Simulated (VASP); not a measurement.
# AgCl (Fm-3m) in VASP: a series of runs

AgCl is run at these levels: r2SCAN; tasks: single point.

Everything below comes from runs of VASP 6.6.1. Logs are shortened: lines on timing, memory, paths and dates and some standing lists are left out, and cuts for length are marked.

### 1 The cell of the first run

Symmetry: Fm-3m, No. 225, cubic system. Conventional cell: a = 5.470 Å, b = 5.470 Å, c = 5.470 Å, α = 90.00°, β = 90.00°, γ = 90.00°. Within 3.6 Å of Ag (site symmetry m-3m) lie 6 Cl at 2.73 Å. Cl (site symmetry m-3m) has 6 Ag at 2.73 Å within 3.6 Å.

### 2 Single point, r2SCAN, non-collinear spin, zero start, spin-orbit coupling

File POSCAR:

```
AgCl
1.0
    0.0000000000      2.7350000000      2.7350000000
    2.7350000000      0.0000000000      2.7350000000
    2.7350000000      2.7350000000      0.0000000000
Ag Cl
1 1
Direct
    0.0000000000      0.0000000000      0.0000000000
    0.5000000000      0.5000000000      0.5000000000
```

File INCAR.step1:

```
PREC = Accurate ; ENCUT = 520
ISMEAR = 0 ; SIGMA = 0.01
LREAL = F ; LASPH = T
NELM = 150 ; LNONCOLLINEAR = T
MAGMOM = 0 0 0 0 0 0 ; LSORBIT = T
GGA_COMPAT = F ; LMAXMIX = 4
NBANDS = 30 ; GGA = PE
ALGO = Normal ; EDIFF = 1E-4
LWAVE = T ; LCHARG = F
```

File INCAR.step2:

```
PREC = Accurate ; ENCUT = 520
EDIFF = 1E-6 ; ISMEAR = 0
SIGMA = 0.01 ; LREAL = F
LASPH = T ; NELM = 150
ALGO = Normal ; ISIF = 2
LWAVE = F ; LCHARG = F
LNONCOLLINEAR = T ; MAGMOM = 0 0 0 0 0 0
LORBIT = 11 ; LSORBIT = T
GGA_COMPAT = F ; LORBMOM = T
LMAXMIX = 4 ; METAGGA = R2SCAN
LMIXTAU = T ; NBANDS = 30
ISTART = 1
```

File KPOINTS:

```
Automatic mesh
0
Gamma
  8 8 8
```

Potentials or basis: VASP PAW PBE potentials, release 64 (Ag, Cl).

Launch:

```bash
> cat potpaw_PBE.64/Ag/POTCAR potpaw_PBE.64/Cl/POTCAR > POTCAR
> cp INCAR.step1 INCAR
> mpirun -np 1 vasp_ncl > vasp.out
> cp INCAR.step2 INCAR
> mpirun -np 1 vasp_ncl > vasp.out
```

OUTCAR:

```text
PREC = Accurate
   ENCUT = 520
   EDIFF = 1E-6
   ISMEAR = 0
   LREAL = F
   LASPH = T
   NELM = 150
   ISIF = 2
   LNONCOLLINEAR = T
   LORBIT = 11
   LSORBIT = T
   METAGGA = R2SCAN
   ISTART = 1

 ion  position               nearest neighbor table
   1  0.000  0.000  0.000-   2 2.73   2 2.73   2 2.73   2 2.73   2 2.73   2 2.73
   2  0.500  0.500  0.500-   1 2.73   1 2.73   1 2.73   1 2.73   1 2.73   1 2.73

  LATTYP: Found a face centered cubic cell.
 ALAT       =     5.4700000000

  Lattice vectors:

 A1 = (   0.0000000000,   2.7350000000,   2.7350000000)
 A2 = (   2.7350000000,   0.0000000000,   2.7350000000)
 A3 = (   2.7350000000,   2.7350000000,   0.0000000000)

Analysis of symmetry for initial positions (statically):
=====================================================================
 Subroutine PRICEL returns:
 Original cell was already a primitive cell.

 Routine SETGRP: Setting up the symmetry group for a
 face centered cubic supercell.

 Subroutine GETGRP returns: Found 48 space group operations
 (whereof 48 operations were pure point group operations)
 out of a pool of 48 trial point group operations.

The static configuration has the point symmetry O_h .

Analysis of symmetry for dynamics (positions and initial velocities):
=====================================================================
 Subroutine PRICEL returns:
 Original cell was already a primitive cell.

 Routine SETGRP: Setting up the symmetry group for a
 face centered cubic supercell.

 Subroutine GETGRP returns: Found 48 space group operations
 (whereof 48 operations were pure point group operations)
 out of a pool of 48 trial point group operations.

The dynamic configuration has the point symmetry O_h .

Analysis of structural, dynamic, and magnetic symmetry:
=====================================================================
 Subroutine PRICEL returns:
 Original cell was already a primitive cell.

 Routine SETGRP: Setting up the symmetry group for a
 face centered cubic supercell.

 Subroutine GETGRP returns: Found 48 space group operations
 (whereof 48 operations were pure point group operations)
 out of a pool of 48 trial point group operations.

The overall configuration has the point symmetry O_h .

 Subroutine INISYM returns: Found 48 space group operations
 (whereof 48 operations are pure point group operations),
 and found     1 'primitive' translations

----------------------------------------------------------------------------------------

                                     Primitive cell

  volume of cell :      40.9168

  direct lattice vectors                    reciprocal lattice vectors
     0.000000000  2.735000000  2.735000000    -0.182815356  0.182815356  0.182815356
     2.735000000  0.000000000  2.735000000     0.182815356 -0.182815356  0.182815356
     2.735000000  2.735000000  0.000000000     0.182815356  0.182815356 -0.182815356

  length of vectors
     3.867874093  3.867874093  3.867874093     0.316645486  0.316645486  0.316645486

  position of ions in fractional coordinates (direct lattice)
     0.000000000  0.000000000  0.000000000
     0.500000000  0.500000000  0.500000000

  ion indices of the primitive-cell ions
   primitive index   ion index
                 1           1
                 2           2

----------------------------------------------------------------------------------------

 KPOINTS: Automatic mesh

Automatic generation of k-mesh.
 Grid dimensions read from file:
 generate k-points for:    8    8    8

 Generating k-lattice:

  Cartesian coordinates                     Fractional coordinates (reciprocal lattice)
    -0.022851920  0.022851920  0.022851920     0.125000000  0.000000000  0.000000000
     0.022851920 -0.022851920  0.022851920     0.000000000  0.125000000  0.000000000
     0.022851920  0.022851920 -0.022851920     0.000000000  0.000000000  0.125000000

  Length of vectors
     0.039580686  0.039580686  0.039580686

  Shift w.r.t. Gamma in fractional coordinates (k-lattice)
     0.000000000  0.000000000  0.000000000

 Subroutine IBZKPT returns following result:
 ===========================================

 Found     29 irreducible k-points:

 Following reciprocal coordinates:
            Coordinates               Weight
  0.000000  0.000000  0.000000      1.000000
  0.125000  0.000000  0.000000      8.000000
  0.250000  0.000000  0.000000      8.000000
[... 48 lines left out ...]
   POTIM  = 0.5000    time-step for ionic-motion
   TEBEG  =    0.0;   TEEND  =   0.0 temperature during run
   PSTRESS=    0.0 pullay stress
   NELECT =      18.0000    total number of electrons
   NUPDOWN=      -1.0000    fix difference up-down
   EMIN   =  10.00;   EMAX   =-10.00  energy-range for DOS
   EFERMI =   0.00;   METHOD = LEGACY
   ISMEAR =     0;   SIGMA  =   0.01  broadening in eV -4-tet -1-fermi 0-gaus
   EFERMI_NEDOS =   21; number of points for ismear=-14 and -15
   IALGO  =     38    algorithm
   IMIX   =      4    mixing-type and parameters
     AMIX     =   0.40;   BMIX     =  1.00
     AMIX_MAG =   1.60;   BMIX_MAG =  1.00
  volume/ion in A,a.u.               =      20.46       138.06
  Fermi-wavevector in a.u.,A,eV,Ry     =   1.245083  2.352866 21.092186  1.550232
  Thomas-Fermi vector in A             =   2.379321
   LORBIT       =     11    0 simple, 1 ext, 2 COOP (PROOUT), +10 PAW based schemes
   METAGGA = R2SCAN    functional components
   LHFCALC =     F    Hartree Fock is set to
   AEXX    =    0.0000 exact exchange contribution
   IVDW    =     0    specifies the selected vdW correction
   LEPSILON=     F    determine dielectric tensor
   LRPA    =     F    only Hartree local field effects (RPA)
 Gauss-broadening in eV      SIGMA  =   0.01
  energy-cutoff  :      520.00
  volume of cell :       40.92
 maximum number of plane-waves:      2248
 NGX is ok and might be reduce to    30
   NGX = 15   NGY = 15   NGZ = 15

 number of electron      18.0000002 magnetization      -0.0000000     -0.0000000     -0.0000000

 number of electron      18.0000002 magnetization      -0.0000000     -0.0000000      0.0000000

 number of electron      18.0000002 magnetization      -0.0000000      0.0000000      0.0000000

 Free energy of the ion-electron system (eV)
  ---------------------------------------------------
  ext. energy  EPLUGINS =         0.00000000
  ---------------------------------------------------
  free energy    TOTEN  =       -28.65093933 eV

  energy without entropy =      -28.65093933  energy(sigma->0) =      -28.65093933

 E-fermi :   4.1779     XC(G=0): -10.7410

 val. band max:        4.1255664509   @ k =   0.5000   0.0000   0.0000
 cond. band min:       5.5075927356   @ k =   0.0000   0.0000   0.0000
 fundamental gap:      1.3820262846
 Fermi energy:         4.1778827750

 k-point     1 :       0.0000    0.0000    0.0000
  band No.  band energies     occupation
      1     -12.0261      1.00000
      2     -12.0261      1.00000
      3       1.1669      1.00000
      4       1.1669      1.00000
      5       1.1669      1.00000
      6       1.1669      1.00000
[... 781 lines left out ...]
     29      18.4219      0.00000
     30      18.4219      0.00000

 [... further k-points ...]

------------------------ aborting loop because EDIFF is reached ----------------------------------------

  FORCE on cell =-STRESS in cart. coord.  units (eV):
  Direction    XX          YY          ZZ          XY          YZ          ZX
  --------------------------------------------------------------------------------------
  -------------------------------------------------------------------------------------
  Total        0.5615346      0.5615346      0.5615346      0.0000000      0.0000000     -0.0000000
  in kB       21.9879683     21.9879683     21.9879683      0.0000000      0.0000000     -0.0000000
  external PRESSURE =      21.9879683 kB  Pullay stress =       0.0000000 kB

 VOLUME and BASIS-vectors are now :
 -----------------------------------------------------------------------------
  energy-cutoff  :      520.00
  volume of cell :       40.92
      direct lattice vectors                 reciprocal lattice vectors
     0.000000000  2.735000000  2.735000000    -0.182815356  0.182815356  0.182815356
     2.735000000  0.000000000  2.735000000     0.182815356 -0.182815356  0.182815356
     2.735000000  2.735000000  0.000000000     0.182815356  0.182815356 -0.182815356

 POSITION                                       TOTAL-FORCE (eV/Angst)
 -----------------------------------------------------------------------------------
      0.00000      0.00000      0.00000         0.000000      0.000000      0.000000
      2.73500      2.73500      2.73500        -0.000000      0.000000     -0.000000
 -----------------------------------------------------------------------------------
    total drift:                                0.000000      0.000000      0.000000

  FREE ENERGIE OF THE ION-ELECTRON SYSTEM (eV)
  ---------------------------------------------------
  free  energy   TOTEN  =       -28.6509393301 eV

  energy  without entropy=      -28.6509393301  energy(sigma->0) =      -28.65093933

 orbital moment (x)

 # of ion     p       d       tot
 ----------------------------------------
  1        -0.000  -0.000  -0.000
  2         0.000   0.000   0.000
 ----------------------------------------
            0.000  -0.000  -0.000

 orbital moment (y)

 # of ion     p       d       tot
 ----------------------------------------
  1         0.000   0.000   0.000
  2         0.000   0.000   0.000
 ----------------------------------------
            0.000   0.000   0.000

 orbital moment (z)

 # of ion     p       d       tot
 ----------------------------------------
  1         0.000   0.000   0.000
  2         0.000   0.000   0.000
 ----------------------------------------
            0.000   0.000   0.000

 Spin-Orbit-Coupling matrix elements

 Ion:    1  E_soc:     -0.0360204
 l=   1
     0.0000000    -0.0007880    -0.0007880
    -0.0007880     0.0000000    -0.0007880
    -0.0007880    -0.0007880     0.0000000
 l=   2
     0.0000000    -0.0010706     0.0000000    -0.0010706    -0.0041448
    -0.0010706     0.0000000    -0.0031086    -0.0010706    -0.0010362
     0.0000000    -0.0031086     0.0000000    -0.0031086     0.0000000
    -0.0010706    -0.0010706    -0.0031086     0.0000000    -0.0010362
    -0.0041448    -0.0010362     0.0000000    -0.0010362     0.0000000
 l=   3
     0.0000000     0.0000000     0.0000000     0.0000000     0.0000000     0.0000000     0.0000000
     0.0000000     0.0000000     0.0000000     0.0000000     0.0000000     0.0000000     0.0000000
     0.0000000     0.0000000     0.0000000     0.0000000     0.0000000     0.0000000     0.0000000
     0.0000000     0.0000000     0.0000000     0.0000000     0.0000000     0.0000000     0.0000000
     0.0000000     0.0000000     0.0000000     0.0000000     0.0000000     0.0000000     0.0000000
     0.0000000     0.0000000     0.0000000     0.0000000     0.0000000     0.0000000     0.0000000
     0.0000000     0.0000000     0.0000000     0.0000000     0.0000000     0.0000000     0.0000000

 Ion:    2  E_soc:     -0.0031839
 l=   1
     0.0000000    -0.0005307    -0.0005307
    -0.0005307     0.0000000    -0.0005307
    -0.0005307    -0.0005307     0.0000000
 l=   2
     0.0000000     0.0000000     0.0000000     0.0000000     0.0000000
     0.0000000     0.0000000     0.0000000     0.0000000     0.0000000
     0.0000000     0.0000000     0.0000000     0.0000000     0.0000000
     0.0000000     0.0000000     0.0000000     0.0000000     0.0000000
     0.0000000     0.0000000     0.0000000     0.0000000     0.0000000
 l=   3
     0.0000000     0.0000000     0.0000000     0.0000000     0.0000000     0.0000000     0.0000000
     0.0000000     0.0000000     0.0000000     0.0000000     0.0000000     0.0000000     0.0000000
     0.0000000     0.0000000     0.0000000     0.0000000     0.0000000     0.0000000     0.0000000
     0.0000000     0.0000000     0.0000000     0.0000000     0.0000000     0.0000000     0.0000000
     0.0000000     0.0000000     0.0000000     0.0000000     0.0000000     0.0000000     0.0000000
     0.0000000     0.0000000     0.0000000     0.0000000     0.0000000     0.0000000     0.0000000
     0.0000000     0.0000000     0.0000000     0.0000000     0.0000000     0.0000000     0.0000000

 total charge

# of ion       s       p       d       tot
------------------------------------------
    1        0.203   0.147   9.392   9.743
    2        1.610   3.525   0.000   5.135
--------------------------------------------------
tot          1.813   3.672   9.392  14.877

 magnetization (x)

# of ion       s       p       d       tot
------------------------------------------
    1        0.000   0.000  -0.000  -0.000
    2        0.000  -0.000   0.000  -0.000
--------------------------------------------------
tot          0.000  -0.000  -0.000  -0.000

 magnetization (y)

# of ion       s       p       d       tot
------------------------------------------
    1        0.000   0.000   0.000   0.000
    2        0.000  -0.000   0.000  -0.000
--------------------------------------------------
tot          0.000  -0.000   0.000   0.000

 magnetization (z)

# of ion       s       p       d       tot
------------------------------------------
    1        0.000  -0.000   0.000  -0.000
    2        0.000   0.000   0.000   0.000
--------------------------------------------------
tot          0.000   0.000   0.000   0.000
```

It took 6.5 min on 1 thread of Intel Xeon Platinum 8559C (Emerald Rapids), shared host; peak memory 0.35 GiB.

Results:

- Free energy: -28.6509 eV
- Pressure: 2.2 GPa
- Net moment: 0.00 μB per cell
- Valence electrons inside the program's atomic spheres: Ag 9.74; Cl 5.13

Moments on the atoms (μB; x, y, z):
```
Ag  0.00 0.00 0.00
Cl  0.00 0.00 0.00
```

Caveat: the PAW data sets were made with another functional, which shifts forces and pressure a little.

### 3 Single point, r2SCAN, non-collinear spin, zero start, spin-orbit coupling

POSCAR is that of step 2.

File INCAR.step1:

```
SYSTEM = AgCl
  ALGO = Normal
  EDIFF = 1E-4
  ENCUT = 520
  GGA = PE
  GGA_COMPAT = .False.
  ISMEAR = 0
  LASPH = .True.
  LCHARG = .False.
  LMAXMIX = 4
  LREAL = .False.
  LSORBIT = .True.
  LWAVE = .True.
  MAGMOM = 0 0 0 0 0 0
  NBANDS = 30
  NELM = 150
  PREC = Accurate
  SIGMA = 0.01
```

File INCAR.step2:

```
SYSTEM = AgCl
  ALGO = Normal
  EDIFF = 1E-6
  ENCUT = 520
  GGA_COMPAT = .False.
  ISIF = 2
  ISMEAR = 0
  ISTART = 1
  LASPH = .True.
  LCHARG = .False.
  LMAXMIX = 4
  LMIXTAU = .True.
  LORBIT = 11
  LORBMOM = .True.
  LREAL = .False.
  LSORBIT = .True.
  LWAVE = .False.
  MAGMOM = 0 0 0 0 0 0
  METAGGA = R2SCAN
  NBANDS = 30
  NELM = 150
  PREC = Accurate
  SIGMA = 0.01
```

File KPOINTS:

```
k-points
0
Gamma
  8 8 8
  0 0 0
```

Potentials or basis: VASP PAW PBE potentials, release 64 (Ag, Cl).

Launch:

```bash
> cat potpaw_PBE.64/Ag/POTCAR potpaw_PBE.64/Cl/POTCAR > POTCAR
> cp INCAR.step1 INCAR
> mpirun -np 1 vasp_ncl > vasp.out
> cp INCAR.step2 INCAR
> mpirun -np 1 vasp_ncl > vasp.out
```

It took 5.9 min on 1 thread of Intel Xeon Platinum 8559C (Emerald Rapids), shared host; peak memory 0.34 GiB.

It converged, with:

```yaml
Free_energy: -28.6509 eV
Pressure: 2.2 GPa
Net_moment: 0.00 μB per cell
Valence_electrons_inside_the_program's_atomic_spheres: Ag 9.74; Cl 5.13
```

Moments on the atoms (μB; x, y, z):
```
Ag  0.00 0.00 0.00
Cl  0.00 0.00 0.00
```

Caveat: the PAW data sets were made with another functional, which shifts forces and pressure a little.
